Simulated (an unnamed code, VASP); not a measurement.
# BaTiO3: VASP beside the unnamed code

One calculation is typed for both programs; each brings its own data sets and cutoff. How far apart do they land?

Method: plane waves, with VASP 6.6.1 beside it; relaxation of cell and atoms at PBEsol, DFT+U and relaxation of cell and atoms at PBEsol with D3(BJ), DFT+U, in the unnamed code.

## Step 1: The structure

The structure is tetragonal, space group P4mm (No. 99). The conventional cell has a = 3.990 Å, b = 3.990 Å, c = 4.023 Å, α = 90.00°, β = 90.00°, γ = 90.00°. Nearest to Ba lie 12 O at 2.80 to 2.87 Å. Nearest to Ti lie 6 O at 1.84 to 2.18 Å. O has 2 Ti at 2.00 Å and 4 Ba at 2.80 to 2.87 Å nearest. O has 2 Ti at 1.84 to 2.18 Å and 4 Ba at 2.82 Å nearest. Farther neighbours and most contacts between anions are not listed.

Coordinates:

```
Ba Ti O
1.0
     3.99048    0.00000    0.00000
     0.00000    3.99048    0.00000
     0.00000    0.00000    4.02303
Ba Ti O
1 1 3
Direct
  0.00000 0.00000 0.00000
  0.50000 0.50000 0.52200
  0.00000 0.50000 0.48800
  0.50000 0.00000 0.48800
  0.50000 0.50000 0.97900
```

## Step 2: VASP: relaxation of cell and atoms, PBEsol, DFT+U

The relaxed volume is the usual yardstick between codes: its relative difference is about their pressure difference at one cell divided by the bulk modulus.

Lines of VASP's logs that name or quote its potential files are left out.

Input file INCAR:

```
SYSTEM = BaTiO3
PREC = Accurate
ENCUT = 520
EDIFF = 1E-07
NELM = 100
ISMEAR = 0
SIGMA = 0.03
LREAL = .FALSE.
ALGO = Normal
GGA = PS
NBANDS = 29
ISPIN = 2
MAGMOM = 0 1 0 0 0
LDAU = .TRUE.
LDAUTYPE = 2
LDAUL = -1 2 -1
LDAUU = 0 4 0
LDAUJ = 0 0 0
LDAUPRINT = 1
LASPH = .TRUE.
LMAXMIX = 4
LORBIT = 11
LWAVE = .FALSE.
LCHARG = .FALSE.
KPAR = 8
IBRION = 2
NSW = 50
ISIF = 3
EDIFFG = -0.002
```

Input file POSCAR:

```
BaTiO3
1.0
    3.9904800000      0.0000000000      0.0000000000
    0.0000000000      3.9904800000      0.0000000000
    0.0000000000      0.0000000000      4.0230300000
Ba Ti O
1 1 3
Direct
    0.0000000000      0.0000000000      0.0000000000
    0.5000000000      0.5000000000      0.5220000000
    0.0000000000      0.5000000000      0.4880000000
    0.5000000000      0.0000000000      0.4880000000
    0.5000000000      0.5000000000      0.9790000000
```

Input file KPOINTS:

```
Automatic mesh
0
Gamma
6 6 6
0 0 0
```

PAW data sets: Ba_sv, Ti_sv and O (PBE family, release 64).

Run with:

```bash
$ mpirun -np 8 vasp_std
```

Numbers of over 12 decimals in the logs are rounded to 6 here.

Output:

```text
[banner, memory and clock lines left out]
running    8 mpi-ranks, on    1 nodes
 distrk:  each k-point on    1 cores,    8 groups
 distr:  one band on    1 cores,    1 groups

 POSCAR found type information on POSCAR BaTiO
 POSCAR found :  3 types and       5 ions
|                                                                             |
|           W    W    AA    RRRRR   N    N  II  N    N   GGGG   !!!           |
|           W    W   A  A   R    R  NN   N  II  NN   N  G    G  !!!           |
|           W    W  A    A  R    R  N N  N  II  N N  N  G       !!!           |
|           W WW W  AAAAAA  RRRRR   N  N N  II  N  N N  G  GGG   !            |
|           WW  WW  A    A  R   R   N   NN  II  N   NN  G    G                |
|           W    W  A    A  R    R  N    N  II  N    N   GGGG   !!!           |
|                                                                             |
|     For optimal performance we recommend to set                             |
|       NCORE = 2 up to number-of-cores-per-socket                            |
|     NCORE specifies how many cores store one orbital (NPAR=cpu/NCORE).      |
|     This setting can greatly improve the performance of VASP for DFT.       |
|     The default, NCORE=1 might be grossly inefficient on modern             |
|     multi-core architectures or massively parallel machines. Do your        |
|     Unfortunately you need to use the default for GW and RPA                |
|     calculations (for HF NCORE is supported but not extensively tested      |
|     yet).                                                                   |
|                                                                             |

|                                                                             |
|               ----> ADVICE to this user running VASP <----                  |
|                                                                             |
|     You enforced a specific xc type in the INCAR file but a different       |
|     [... a line on the potential file left out ...]
|     I HOPE YOU KNOW WHAT YOU ARE DOING!                                     |
|                                                                             |

 LDA part: xc-table for (Slater+PW92), standard interpolation
 POSCAR, INCAR and KPOINTS ok, starting setup
 FFT: planning ... GRIDC
 FFT: planning ... GRID_SOFT
 FFT: planning ... GRID
 WAVECAR not read
 entering main loop
       N       E                     dE             d eps       ncg     rms          rms(c)
DAV:   1     0.432934484814E+03    0.43293E+03   -0.20291E+04  4640   0.147E+03
DAV:   2    -0.538827299607E+01   -0.43832E+03   -0.41727E+03  5312   0.420E+02
DAV:   3    -0.480522383291E+02   -0.42664E+02   -0.42249E+02  6579   0.129E+02
DAV:   4    -0.500981874402E+02   -0.20459E+01   -0.20410E+01  6887   0.237E+01
DAV:   5    -0.501587703543E+02   -0.60583E-01   -0.60574E-01  6169   0.329E+00    0.241E+01
DAV:   6    -0.391606833807E+02    0.10998E+02   -0.46787E+01  6464   0.653E+01    0.920E+00
DAV:   7    -0.392958489688E+02   -0.13517E+00   -0.62772E+00  5778   0.150E+01    0.594E+00
DAV:   8    -0.392647390696E+02    0.31110E-01   -0.12236E+00  5756   0.961E+00    0.232E+00
DAV:   9    -0.392328495415E+02    0.31890E-01   -0.17827E-01  5470   0.413E+00    0.970E-01
DAV:  10    -0.392350406909E+02   -0.21911E-02   -0.56999E-02  5480   0.153E+00    0.718E-01
DAV:  11    -0.392305366346E+02    0.45041E-02   -0.15512E-02  5621   0.122E+00    0.991E-02
DAV:  12    -0.392305022753E+02    0.34359E-04   -0.11017E-03  5561   0.211E-01    0.491E-02
DAV:  13    -0.392304988914E+02    0.33839E-05   -0.83058E-05  5841   0.695E-02    0.272E-02
DAV:  14    -0.392305119187E+02   -0.13027E-04   -0.24118E-05  6475   0.409E-02    0.132E-02
DAV:  15    -0.392305124926E+02   -0.57393E-06   -0.83666E-06  6092   0.202E-02    0.369E-03
DAV:  16    -0.392305125062E+02   -0.13566E-07   -0.46954E-07  5479   0.564E-03
   1 F= -.39230513E+02 E0= -.39230513E+02  d E =-.392305E+02  mag=    -0.0000
[... from here on, the cycles between the ionic steps are left out ...]
  10 F= -.39286539E+02 E0= -.39286539E+02  d E =-.900094E-03  mag=    -0.0000
  11 F= -.39286576E+02 E0= -.39286576E+02  d E =-.936938E-03  mag=    -0.0000
  12 F= -.39286706E+02 E0= -.39286706E+02  d E =-.130179E-03  mag=    -0.0000
  13 F= -.39286731E+02 E0= -.39286731E+02  d E =-.154760E-03  mag=    -0.0000
  14 F= -.39286738E+02 E0= -.39286738E+02  d E =-.750351E-05  mag=    -0.0000
  15 F= -.39286739E+02 E0= -.39286739E+02  d E =-.821716E-05  mag=    -0.0000
  16 F= -.39286739E+02 E0= -.39286739E+02  d E =-.815772E-05  mag=     0.0000
  17 F= -.39286739E+02 E0= -.39286739E+02  d E =-.836131E-05  mag=     0.0000
  18 F= -.39286739E+02 E0= -.39286739E+02  d E =-.845850E-05  mag=    -0.0000
  19 F= -.39286741E+02 E0= -.39286741E+02  d E =-.163364E-05  mag=     0.0000
 trial-energy change:   -0.000002  1 .order   -0.000002   -0.000003   -0.000001
 step:   1.7340(harm=  1.7340)  dis= 0.00036  next Energy=   -39.286742 (dE=-0.248E-05)
 bond charge predicted
       N       E                     dE             d eps       ncg     rms          rms(c)
DAV:   1    -0.392867422468E+02   -0.13608E-05   -0.23103E-04  5098   0.104E-01    0.105E-02
DAV:   2    -0.392867409336E+02    0.13132E-05   -0.74331E-06  5730   0.210E-02    0.392E-03
DAV:   3    -0.392867407091E+02    0.22446E-06   -0.15402E-06  5580   0.720E-03    0.988E-04
DAV:   4    -0.392867407981E+02   -0.89009E-07   -0.25472E-07  4163   0.245E-03
  20 F= -.39286741E+02 E0= -.39286741E+02  d E =-.149293E-05  mag=    -0.0000
 curvature:  -0.90 expect dE=-0.135E-05 dE for cont linesearch -0.114E-06
 trial: gam= 0.00000 g(F)=  0.464E-06 g(S)=  0.104E-05 ort =-0.613E-06 (trialstep = 0.121E+01)
 search vector abs. value=  0.150E-05
 reached required accuracy - stopping structural energy minimisation
```

Parts of OUTCAR (step 2):

```text
ion  position               nearest neighbor table
   1  0.000  0.000  0.000-   3 2.80   4 2.80   3 2.80   4 2.80   5 2.82   5 2.82   5 2.82   5 2.82
                             3 2.87   4 2.87   4 2.87   3 2.87   2 3.41   2 3.41   2 3.41   2 3.41
   2  0.500  0.500  0.522-   5 1.84   4 2.00   3 2.00   4 2.00   3 2.00   5 2.18   1 3.41   1 3.41
                             1 3.41   1 3.41   1 3.52   1 3.52   1 3.52   1 3.52
   3  0.000  0.500  0.488-   2 2.00   2 2.00   1 2.80   1 2.80   1 2.87   1 2.87
   4  0.500  0.000  0.488-   2 2.00   2 2.00   1 2.80   1 2.80   1 2.87   1 2.87
   5  0.500  0.500  0.979-   2 1.84   2 2.18   1 2.82   1 2.82   1 2.82   1 2.82

  LATTYP: Found a simple tetragonal cell.
 ALAT       =     3.9904800000
 C/A-ratio  =     1.0081569135

 Subroutine GETGRP returns: Found  8 space group operations
 (whereof  8 operations were pure point group operations)

The static configuration has the point symmetry C_4v.

 Found     40 irreducible k-points:

   k-points           NKPTS =     40   k-points in BZ     NKDIM =     40   number of bands    NBANDS=     29

   dimension x,y,z NGX =    30 NGY =   30 NGZ =   30
   dimension x,y,z NGXF=    60 NGYF=   60 NGZF=   60

   ENCUT  =  520.0 eV  38.22 Ry    6.18 a.u.   7.42  7.42  7.48*2*pi/ulx,y,z

   NELECT =      40.0000    total number of electrons

 k-points in reciprocal lattice and weights: Automatic mesh
   0.00000000  0.00000000  0.00000000       0.005
   0.16666667  0.00000000  0.00000000       0.019
   0.33333333  0.00000000  0.00000000       0.019
   0.50000000  0.00000000  0.00000000       0.009
   0.16666667  0.16666667  0.00000000       0.019
   0.33333333  0.16666667  0.00000000       0.037
   0.50000000  0.16666667  0.00000000       0.019
   0.33333333  0.33333333  0.00000000       0.019
   0.50000000  0.33333333  0.00000000       0.019
[...]
0.50000000  0.33333333  0.50000000       0.019
   0.50000000  0.50000000  0.50000000       0.005

atom =   2  type =  2  l = 2

 onsite density matrix

spin component  1

  0.1050  0.0000 -0.0000 -0.0000  0.0000
  0.0000  0.1050 -0.0000 -0.0000  0.0000
 -0.0000 -0.0000  0.2369 -0.0000  0.0000
 -0.0000 -0.0000 -0.0000  0.1050 -0.0000
  0.0000  0.0000  0.0000 -0.0000  0.2370

spin component  2

  0.1050  0.0000  0.0000 -0.0000  0.0000
  0.0000  0.1050 -0.0000  0.0000  0.0000
  0.0000 -0.0000  0.2369 -0.0000  0.0000
 -0.0000  0.0000 -0.0000  0.1050  0.0000
  0.0000  0.0000  0.0000  0.0000  0.2370

 occupancies and eigenvectors

  o =  0.1050  v =  0.0000  0.0000  0.0000  0.0000  0.0000  0.0000  0.6916 -0.0000  0.7223 -0.0000      0.0000  0.0000  0.0000  0.0000  0.0000  0.0000  0.0000  0.0000  0.0000  0.0000
  o =  0.1050  v =  0.0000  0.0000  0.0000  0.0000  0.0000  0.0000  0.7223 -0.0000 -0.6916  0.0000      0.0000  0.0000  0.0000  0.0000  0.0000  0.0000  0.0000  0.0000  0.0000  0.0000
  o =  0.1050  v =  0.0000 -0.3766 -0.0000  0.9264 -0.0000  0.0000  0.0000  0.0000  0.0000  0.0000      0.0000  0.0000  0.0000  0.0000  0.0000  0.0000  0.0000  0.0000  0.0000  0.0000
  o =  0.1050  v =  0.0000  0.9264  0.0000  0.3766  0.0000  0.0000  0.0000  0.0000  0.0000  0.0000      0.0000  0.0000  0.0000  0.0000  0.0000  0.0000  0.0000  0.0000  0.0000  0.0000
  o =  0.1050  v =  1.0000  0.0000  0.0000  0.0000  0.0000  0.0000  0.0000  0.0000  0.0000  0.0000      0.0000  0.0000  0.0000  0.0000  0.0000  0.0000  0.0000  0.0000  0.0000  0.0000
  o =  0.1050  v =  0.0000  0.0000  0.0000  0.0000  0.0000  1.0000  0.0000  0.0000  0.0000  0.0000      0.0000  0.0000  0.0000  0.0000  0.0000  0.0000  0.0000  0.0000  0.0000  0.0000
  o =  0.2369  v =  0.0000  0.0000  0.0000  0.0000  0.0000  0.0000  0.0000  1.0000  0.0000 -0.0000      0.0000  0.0000  0.0000  0.0000  0.0000  0.0000  0.0000  0.0000  0.0000  0.0000
  o =  0.2369  v =  0.0000 -0.0000  1.0000  0.0000 -0.0000  0.0000  0.0000  0.0000  0.0000  0.0000      0.0000  0.0000  0.0000  0.0000  0.0000  0.0000  0.0000  0.0000  0.0000  0.0000
  o =  0.2370  v =  0.0000 -0.0000  0.0000  0.0000  1.0000  0.0000  0.0000  0.0000  0.0000  0.0000      0.0000  0.0000  0.0000  0.0000  0.0000  0.0000  0.0000  0.0000  0.0000  0.0000
  o =  0.2370  v =  0.0000  0.0000  0.0000  0.0000  0.0000  0.0000 -0.0000  0.0000  0.0000  1.0000      0.0000  0.0000  0.0000  0.0000  0.0000  0.0000  0.0000  0.0000  0.0000  0.0000

 average (electrostatic) potential at core
       1 -32.6729       2 -77.8821       3 -69.5345       4 -69.5345       5 -69.5339

 E-fermi :   4.0668

 spin component 1
 k-point     1 :       0.0000    0.0000    0.0000
  band No.  band energies     occupation
    ...
     16       2.6775      1.00000
     17       2.6775      1.00000
     18       3.6020      1.00000
     19       3.6022      1.00000
     20       3.6022      1.00000
     21       5.9455      0.00000
     22       5.9455      0.00000
     23       5.9456      0.00000
     24       7.7345      0.00000
     25       7.7350      0.00000
    ...

 k-point     2 :       0.1667    0.0000    0.0000
  band No.  band energies     occupation
    ...
     16       2.4144      1.00000
     17       2.4290      1.00000
     18       2.9832      1.00000
     19       3.4245      1.00000
     20       3.4246      1.00000
     21       5.9918      0.00000
     22       6.4464      0.00000
     23       6.4465      0.00000
     24       7.7368      0.00000
     25       8.3871      0.00000
    ...

 k-point     3 :       0.3333    0.0000    0.0000
  band No.  band energies     occupation
    ...
     16       2.1059      1.00000
     17       2.1062      1.00000
     18       2.1143      1.00000
     19       3.1316      1.00000
     20       3.1316      1.00000
     21       6.0885      0.00000
     22       7.2948      0.00000
     23       7.2948      0.00000
     24       7.7403      0.00000
     25       9.2969      0.00000
    ...

 k-point     4 :       0.5000    0.0000    0.0000
  band No.  band energies     occupation
    ...
     16       1.8186      1.00000
     17       2.0288      1.00000
     18       2.0289      1.00000
     19       2.9981      1.00000
     20       2.9982      1.00000
     21       6.1391      0.00000
     22       7.6859      0.00000
     23       7.6859      0.00000
     24       7.7419      0.00000
     25       9.6533      0.00000
    ...

 k-point     5 :       0.1667    0.1667    0.0000
  band No.  band energies     occupation
    ...
     16       2.1585      1.00000
     17       2.6141      1.00000
     18       2.7026      1.00000
     19       3.2071      1.00000
     20       3.3036      1.00000
     21       6.4189      0.00000
     22       6.5331      0.00000
     23       6.7034      0.00000
     24       8.0491      0.00000
     25       8.7722      0.00000
    ...

 k-point     6 :       0.3333    0.1667    0.0000
  band No.  band energies     occupation
    ...
     16       1.8506      1.00000
     17       2.1901      1.00000
     18       2.6676      1.00000
     19       2.8506      1.00000
     20       3.1100      1.00000
     21       6.5371      0.00000
     22       7.3085      0.00000
     23       7.3558      0.00000
     24       8.1433      0.00000
     25       9.6591      0.00000
    ...

  Total        0.0071044      0.0071044      0.0025877      0.0000000      0.0000000      0.0000000
  in kB        0.1766833      0.1766833      0.0643549      0.0000000      0.0000000      0.0000000
  external PRESSURE =       0.1392405 kB  Pullay stress =       0.0000000 kB

  energy-cutoff  :      520.00
  volume of cell :       64.42
      direct lattice vectors                 reciprocal lattice vectors
     4.008652052  0.000000000  0.000000000     0.249460414  0.000000000  0.000000000
     0.000000000  4.008652052 -0.000000000     0.000000000  0.249460414  0.000000000
     0.000000000 -0.000000000  4.009108799     0.000000000  0.000000000  0.249431994

 POSITION                                       TOTAL-FORCE (eV/Angst)
 -----------------------------------------------------------------------------------
      0.00000     -0.00000      3.99027         0.000000     -0.000000      0.001423
      2.00433      2.00433      1.98552         0.000000     -0.000000      0.001730
      0.00000      2.00433      1.98645         0.000000      0.000000     -0.001515
      2.00433     -0.00000      1.98645        -0.000000      0.000000     -0.001515
      2.00433      2.00433      3.99098         0.000000      0.000000     -0.000124
 -----------------------------------------------------------------------------------
    total drift:                                0.000000      0.000000     -0.000676

  FREE ENERGIE OF THE ION-ELECTRON SYSTEM (eV)
  ---------------------------------------------------
  free  energy   TOTEN  =       -39.2867407981 eV

  energy  without entropy=      -39.2867407981  energy(sigma->0) =      -39.28674080

 reached required accuracy - stopping structural energy minimisation

 total charge
# of ion       s       p       d       tot
------------------------------------------
    1        2.003   5.634   0.339   7.976
    2        2.221   6.287   1.552  10.059
    3        1.557   3.463   0.000   5.020
    4        1.557   3.463   0.000   5.020
    5        1.557   3.463   0.000   5.020
--------------------------------------------------
tot          8.895  22.309   1.891  33.095

 magnetization (x)
# of ion       s       p       d       tot
------------------------------------------
    1       -0.000   0.000   0.000   0.000
    2        0.000   0.000  -0.000   0.000
    3       -0.000  -0.000   0.000  -0.000
    4       -0.000  -0.000   0.000  -0.000
    5        0.000  -0.000   0.000   0.000
--------------------------------------------------
tot          0.000  -0.000   0.000  -0.000

[... 1 further part left out ...]
```

CONTCAR:

```
BaTiO3
   1.00000000000000
     4.0086520523358038    0.0000000000000000    0.0000000000000000
     0.0000000000000000    4.0086520523358038   -0.0000000000000000
     0.0000000000000000   -0.0000000000000000    4.0091087989084873
  Ba              Ti              O
     1     1     3
Direct
     0.0000000000000000    0.0000000000000000    0.9953008212070672
     0.5000000000000000    0.5000000000000000    0.4952515995135756
     0.0000000000000000    0.5000000000000000    0.4954848404695124
     0.5000000000000000    0.0000000000000000    0.4954848404695124
     0.5000000000000000    0.5000000000000000    0.9954778983403290
```

The moments of the start collapse, so the state is non-magnetic; other starts or orders were not tried. Harder data sets than Ba_sv exist (the GW ones), and pressures, volumes and forces can shift noticeably with them. The run keeps the 8 symmetry operations of its start, so it cannot find a distortion of lower symmetry.

(Part 1 of 2 ends here.)

[Lines on the potential files, build, host, timing and source positions are cut from VASP's logs without a mark.]

[Logs are printed without paths, hosts, clocks, repeated set-up lines and the standing remarks that a program may print on its own settings, such as how far it seeks lower states.]

[Hosts, paths, dates, database ids (printed as entryN), source tags and the programs' standing remarks are cut or masked in the printed files.]
